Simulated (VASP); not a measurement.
# SiC (Moissanite 3C): the band gap up a ladder of functionals

Which functional reproduces the measured band gap of SiC (Moissanite 3C), and what does it cost? The levels: LDA, PBE, r2SCAN, TB-mBJ, LAK, HSE06, r2SCAN-EpsX, PBE0, PBE-EpsX and r2SCAN0. LASPH is on for some levels and off for others; the table marks which. The start is a cell from a database of measured crystal structures.

Calculated with VASP 6.6.1; LDA; plane waves and PAW (Si, C), in the first sound run; inputs show where later runs differ.

**Measured values to reproduce.**

“Insight into the structural, elastic and electronic properties of a new orthorhombic 6O-SiC polytype” (2020, pmc:7200658) quotes from earlier work for SiC, cubic 3C zincblende (literature value): band gap (indirect gap) 2.4 eV [literature value; measurement temperature and method not stated].

## (1) The structure

Symmetry: F-43m, No. 216, cubic system. Conventional cell: a = 4.358 Å, b = 4.358 Å, c = 4.358 Å, α = 90.00°, β = 90.00°, γ = 90.00°. Si has 4 C at 1.89 Å nearest. Nearest to C lie 4 Si at 1.89 Å. Farther neighbours are not listed.

Structure file:

```cif
data_structure
_symmetry_space_group_name_H-M 'F-43m'
_symmetry_Int_Tables_number 216
_cell_length_a 4.3580
_cell_length_b 4.3580
_cell_length_c 4.3580
_cell_angle_alpha 90.000
_cell_angle_beta 90.000
_cell_angle_gamma 90.000
_cell_volume 82.77
loop_
_atom_site_label
_atom_site_type_symbol
_atom_site_symmetry_multiplicity
_atom_site_Wyckoff_symbol
_atom_site_fract_x
_atom_site_fract_y
_atom_site_fract_z
_atom_site_occupancy
Si1 Si 4 a 0.00000 0.00000 0.00000 1
C1 C 4 d 0.25000 0.25000 0.75000 1
```

## (2) Bands with LDA

Levels along the symmetry lines show where the bands peak and cross; KPOINTS_OPT computes them in the converged potential. LDA, the lowest rung, knows the local density alone.

The input, INCAR:

```
SYSTEM = SiC
PREC = Accurate
ENCUT = 520
EDIFF = 1E-06
NELM = 100
ISMEAR = 0
SIGMA = 0.02
LREAL = .FALSE.
ALGO = Normal
GGA = CA
NBANDS = 16
LORBIT = 11
LWAVE = .FALSE.
LCHARG = .FALSE.
KPAR = 4
```

The input, POSCAR:

```
SiC
1.0
    0.0000000000      2.1790000000      2.1790000000
    2.1790000000      0.0000000000      2.1790000000
    2.1790000000      2.1790000000      0.0000000000
Si C
1 1
Direct
    0.0000000000      0.0000000000      0.0000000000
    0.2500000000      0.2500000000      0.2500000000
```

The input, KPOINTS:

```
Automatic mesh
0
Gamma
5 5 5
0 0 0
```

The input, KPOINTS_OPT:

```
Line mode
16
Line-mode
Reciprocal
  0.00000000   0.00000000   0.00000000 GAMMA
  0.50000000   0.00000000   0.50000000 X

  0.50000000   0.00000000   0.50000000 X
  0.50000000   0.25000000   0.75000000 W

  0.50000000   0.25000000   0.75000000 W
  0.37500000   0.37500000   0.75000000 K

  0.37500000   0.37500000   0.75000000 K
  0.00000000   0.00000000   0.00000000 GAMMA

  0.00000000   0.00000000   0.00000000 GAMMA
  0.50000000   0.50000000   0.50000000 L

  0.50000000   0.50000000   0.50000000 L
  0.62500000   0.25000000   0.62500000 U

  0.62500000   0.25000000   0.62500000 U
  0.50000000   0.25000000   0.75000000 W

  0.50000000   0.25000000   0.75000000 W
  0.50000000   0.50000000   0.50000000 L

  0.50000000   0.50000000   0.50000000 L
  0.37500000   0.37500000   0.75000000 K

  0.62500000   0.25000000   0.62500000 U
  0.50000000   0.00000000   0.50000000 X
```

PAW data sets: Si and C (PBE family, release 64).

The run is started by

```sh
$ mpirun -np 4 vasp_std
```

Numbers of over 12 decimals in the logs are rounded to 6 here.

The program printed:

```text
[banner, memory and clock lines left out]
running    4 mpi-ranks, on    1 nodes
 distrk:  each k-point on    1 cores,    4 groups
 distr:  one band on    1 cores,    1 groups

 POSCAR found type information on POSCAR SiC
 POSCAR found :  2 types and       2 ions
|                                                                             |
|               ----> ADVICE to this user running VASP <----                  |
|                                                                             |
|     You enforced a specific xc type in the INCAR file but a different       |
|     [... a line on the potential file left out ...]
|     I HOPE YOU KNOW WHAT YOU ARE DOING!                                     |
|                                                                             |

 LDA part: xc-table for (Slater(with rela. corr.)+CA(PZ))
 , standard interpolation
 POSCAR, INCAR and KPOINTS ok, starting setup
 FFT: planning ... GRIDC
 FFT: planning ... GRID_SOFT
 FFT: planning ... GRID
 WAVECAR not read
 entering main loop
       N       E                     dE             d eps       ncg     rms          rms(c)
DAV:   1     0.321021547719E+01    0.32102E+01   -0.39496E+03   320   0.435E+02
DAV:   2    -0.179566441508E+02   -0.21167E+02   -0.20380E+02   432   0.948E+01
DAV:   3    -0.184957403695E+02   -0.53910E+00   -0.53857E+00   376   0.115E+01
DAV:   4    -0.184969691691E+02   -0.12288E-02   -0.12288E-02   432   0.721E-01
DAV:   5    -0.184969728517E+02   -0.36827E-05   -0.36826E-05   352   0.353E-02    0.825E+00
DAV:   6    -0.166384183029E+02    0.18586E+01   -0.55378E+00   384   0.796E+00    0.323E+00
DAV:   7    -0.165700800493E+02    0.68338E-01   -0.37326E-01   416   0.264E+00    0.168E+00
DAV:   8    -0.165498819746E+02    0.20198E-01   -0.23715E-02   360   0.725E-01    0.161E-01
DAV:   9    -0.165493944141E+02    0.48756E-03   -0.24104E-03   416   0.199E-01    0.810E-02
DAV:  10    -0.165494010048E+02   -0.65907E-05   -0.11208E-04   360   0.498E-02    0.266E-02
DAV:  11    -0.165494013399E+02   -0.33513E-06   -0.13201E-06   432   0.561E-03
   1 F= -.16549401E+02 E0= -.16549401E+02  d E =-.226933E-37
 Start KPOINTS_OPT (optional k-point list driver)
k-point batch [1-10\160]
       N       E                     dE             ncg
DAV:   1     0.497829307397E+03   -0.67609E+03      328
DAV:   2     0.275248343179E+03   -0.22258E+03      408
DAV:   3     0.267536689972E+03   -0.77117E+01      352
DAV:   4     0.267517029335E+03   -0.19661E-01      456
DAV:   5     0.267516978882E+03   -0.50453E-04      352
DAV:   6     0.267516978728E+03   -0.15423E-06      400
[...]
k-point batch [151-160\160]
       N       E                     dE             ncg
DAV:   1     0.317851455176E+03   -0.34930E+04      336
DAV:   2     0.140923391971E+03   -0.17693E+03      448
DAV:   3     0.137419862064E+03   -0.35035E+01      376
DAV:   4     0.137412984775E+03   -0.68773E-02      456
DAV:   5     0.137412965872E+03   -0.18904E-04      368
DAV:   6     0.137412965801E+03   -0.70689E-07      432
```

Wall time 7.6 s (4 MPI ranks of Intel Xeon Platinum 8488C (Sapphire Rapids), shared host); peak memory 0.5 GiB; 25 s of CPU time.

Lines that name or quote the potential files are left out of all logs, and their timing lines are given in words.

From OUTCAR (step 2):

```text
ion  position               nearest neighbor table
   1  0.000  0.000  0.000-   2 1.89   2 1.89   2 1.89   2 1.89
   2  0.250  0.250  0.250-   1 1.89   1 1.89   1 1.89   1 1.89

  LATTYP: Found a face centered cubic cell.
 ALAT       =     4.3580000000

 Subroutine GETGRP returns: Found 24 space group operations
 (whereof 24 operations were pure point group operations)

The static configuration has the point symmetry T_d .

 Found     10 irreducible k-points:

   k-points           NKPTS =     10   k-points in BZ     NKDIM =     10   number of bands    NBANDS=     16

   dimension x,y,z NGX =    24 NGY =   24 NGZ =   24
   dimension x,y,z NGXF=    48 NGYF=   48 NGZF=   48

   ENCUT  =  520.0 eV  38.22 Ry    6.18 a.u.   5.73  5.73  5.73*2*pi/ulx,y,z

   NELECT =       8.0000    total number of electrons

 k-points in reciprocal lattice and weights: Automatic mesh
   0.00000000  0.00000000  0.00000000       0.008
   0.20000000  0.00000000  0.00000000       0.064
   0.40000000  0.00000000  0.00000000       0.064
   0.20000000  0.20000000  0.00000000       0.048
   0.40000000  0.20000000  0.00000000       0.192
  -0.40000000  0.20000000  0.00000000       0.192
  -0.20000000  0.20000000  0.00000000       0.096
   0.40000000  0.40000000  0.00000000       0.048
  -0.40000000  0.40000000  0.00000000       0.096
  -0.40000000  0.40000000  0.20000000       0.192

 average (electrostatic) potential at core
       1 -79.9360       2 -44.7591

 E-fermi :   8.1132

 k-point     1 :       0.0000    0.0000    0.0000
  band No.  band energies     occupation
      1      -7.4133      2.00000
      2       7.9361      2.00000
      3       7.9361      2.00000
      4       7.9361      2.00000
      5      14.2129      0.00000
      6      15.1066      0.00000
      7      15.1066      0.00000
      8      15.1066      0.00000
      9      22.4766      0.00000
    ...

 k-point     2 :       0.2000    0.0000    0.0000
  band No.  band energies     occupation
      1      -6.6363      2.00000
      2       4.8122      2.00000
      3       7.4876      2.00000
      4       7.4876      2.00000
      5      14.0831      0.00000
      6      15.7166      0.00000
      7      15.7166      0.00000
      8      16.6251      0.00000
      9      20.8009      0.00000
    ...

 k-point     3 :       0.4000    0.0000    0.0000
  band No.  band energies     occupation
      1      -4.5413      2.00000
      2       0.4159      2.00000
      3       6.9464      2.00000
      4       6.9464      2.00000
      5      13.4118      0.00000
      6      15.2233      0.00000
      7      15.2233      0.00000
      8      17.8331      0.00000
      9      23.4033      0.00000
    ...

  Total       -0.3422206     -0.3422206     -0.3422206      0.0000000      0.0000000      0.0000000
  in kB      -26.4981161    -26.4981161    -26.4981161      0.0000000      0.0000000      0.0000000
  external PRESSURE =     -26.4981161 kB  Pullay stress =       0.0000000 kB

  energy-cutoff  :      520.00
  volume of cell :       20.69
      direct lattice vectors                 reciprocal lattice vectors
     0.000000000  2.179000000  2.179000000    -0.229463056  0.229463056  0.229463056
     2.179000000  0.000000000  2.179000000     0.229463056 -0.229463056  0.229463056
     2.179000000  2.179000000  0.000000000     0.229463056  0.229463056 -0.229463056

 POSITION                                       TOTAL-FORCE (eV/Angst)
 -----------------------------------------------------------------------------------
      0.00000      0.00000      0.00000        -0.000000     -0.000000      0.000000
      1.08950      1.08950      1.08950         0.000000      0.000000     -0.000000
 -----------------------------------------------------------------------------------
    total drift:                                0.000000      0.000000      0.000000

  FREE ENERGIE OF THE ION-ELECTRON SYSTEM (eV)
  ---------------------------------------------------
  free  energy   TOTEN  =       -16.5494013399 eV

  energy  without entropy=      -16.5494013399  energy(sigma->0) =      -16.54940134

 total charge
# of ion       s       p       d       tot
------------------------------------------
    1        0.704   0.977   0.000   1.681
    2        0.818   1.714   0.000   2.533
--------------------------------------------------
tot          1.523   2.691   0.000   4.214

[... 3 further parts left out ...]
```

The PAW data sets were made with PBE, though LDA sets exist; this is a small mismatch. At this level the cell is under a tension of 2.6 GPa, so at these settings it is away from equilibrium.

This step gave:

| Item | Value |
| --- | --- |
| SCF cycles | 11 |
| electrons | 8 |
| bands | 16 |
| irreducible k-points | 10 |
| symmetry operations | 24 |
| free energy (TOTEN) | -16.55 eV |
| Fermi energy | 8.113 eV |
| pressure | -2.650 GPa |
| metallic | no |
| least gap on mesh and path | 1.285 eV |
| least direct gap on mesh and path | 4.505 eV |
| valence top at k | 0, 0, 0 |
| conduction bottom at k | 0.5, 0, 0.5 |
| least direct gap at k | 0.5, 0, 0.5 |

The electronic bands at the labelled points (eV, zero at the valence-band top; v1 is the highest filled band, c1 the lowest empty one):

```csv
point,v3,v2,v1,c1,c2,c3,c4
Γ,0.00,0.00,0.00,6.28,7.17,7.17,7.17
0.53 of the way,-3.64,-2.11,-2.11,3.65,5.97,10.76,10.76
X,-7.84,-3.22,-3.22,1.29,4.18,13.85,13.85
0.47 of the way,-7.57,-4.02,-4.02,2.81,5.68,12.05,13.32
W,-7.06,-5.05,-4.75,5.13,9.34,9.36,9.61
0.47 of the way,-7.18,-5.41,-3.72,4.25,8.00,10.26,11.37
K,-7.31,-5.61,-2.62,3.02,7.65,11.72,12.32
0.47 of the way,-4.78,-3.26,-0.66,6.46,7.94,8.25,9.03
Γ,0.00,0.00,0.00,6.28,7.17,7.17,7.17
0.47 of the way,-3.90,-0.56,-0.56,6.00,7.80,7.80,9.07
L,-8.59,-1.07,-1.07,5.39,7.12,7.12,9.90
0.53 of the way,-7.98,-3.63,-1.81,4.53,8.18,9.06,10.95
U,-7.31,-5.61,-2.62,3.02,7.65,11.72,12.32
0.53 of the way,-7.18,-5.41,-3.72,4.25,8.00,10.26,11.37
W,-7.06,-5.05,-4.75,5.13,9.34,9.36,9.61
0.53 of the way,-7.96,-3.50,-2.14,5.21,7.08,9.74,10.92
L,-8.59,-1.07,-1.07,5.39,7.12,7.12,9.90
0.53 of the way,-7.98,-3.63,-1.81,4.53,8.18,9.06,10.95
K,-7.31,-5.61,-2.62,3.02,7.65,11.72,12.32
jump to U,-7.31,-5.61,-2.62,3.02,7.65,11.72,12.32
0.53 of the way,-7.70,-4.17,-3.09,1.95,5.04,13.27,13.46
X,-7.84,-3.22,-3.22,1.29,4.18,13.85,13.85
```

Of the projections kept (Si, C), the largest for each band there; the rest of the weight can lie on other orbitals:

```csv
point,v3,v2,v1,c1,c2,c3,c4
Γ,C 0.89,C 0.89,C 0.89,C 0.79,Si 0.98,Si 0.98,Si 0.98
X,Si 0.65,C 0.58,C 0.58,Si 0.50,Si 0.89,C 0.60,C 0.60
W,Si 0.69,C 0.61,Si 0.54,C 0.98,C 0.55,Si 0.69,Si 0.71
K,Si 0.66,C 0.52,C 0.61,Si 0.53,C 0.54,C 0.52,C 0.65
Γ,C 0.89,C 0.89,C 0.89,C 0.79,Si 0.98,Si 0.98,Si 0.98
L,Si 0.61,C 0.73,C 0.73,Si 0.58,Si 0.90,Si 0.90,C 0.93
```

The electronic bands as a text plot (rows in eV, shown from -8.0 to 7.2 only):

```
    6.9 |++ +       +         +++++      +++         ++++++   +
    6.2 |+++ +               +   +++++
    5.6 |     +    +        +         ++++++          +++++
    5.0 |   +  +     ++    +                +    +++++         +
    4.3 |       +++    +                                   +    +
    3.7 |    +      +    ++                  +  +           +
    3.1 |     +         +                     ++             +
    2.4 |          +                                          +
    1.8 |      ++ +                                            +
    1.2 |        +                                              +
    0.5 |
   -0.1 |*                    *******
   -0.7 | **                 *  *  * ****
   -1.4 |  **              **  **   *    ****         *****
   -2.0 |    *            *   *            * *       * *  ***
   -2.6 |   * **        **     *              **      *      **
   -3.3 |       ***          **      *      *   *   **         **
   -3.9 |    *     *   *                           *       *   *
   -4.5 |     *     ***     **        *      *   ** *
   -5.2 |            ***   *                     ***        * *
   -5.8 |      *        *** *                 ***            *
   -6.4 |                  *           *
   -7.1 |       *   *******                   ******         *
   -7.7 |        ***                    *    *      **     ** ***
         Γ       X    W  K        Γ      L     U  W     L   K|U X
```

The gap is 1.29 eV, indirect, from Γ to X. The gap lies -1.11 eV from the measured 2.40 eV.

(Part 1 of 7 ends here.)

[Lines on the potential files, build, host, timing and source positions are cut from VASP's logs without a mark.]

[Logs are printed without paths, hosts, clocks, repeated set-up lines and the standing remarks that a program may print on its own settings, such as how far it seeks lower states.]

[Hosts, paths, dates, database ids (printed as entryN), source tags and the programs' standing remarks are cut or masked in the printed files.]

[A measured line is paired with the nearest computed mode of its activity, which favours agreement.]

[In band tables of VASP the shares of atoms and orbitals are scaled to a sum of 1 inside the atoms' spheres.]
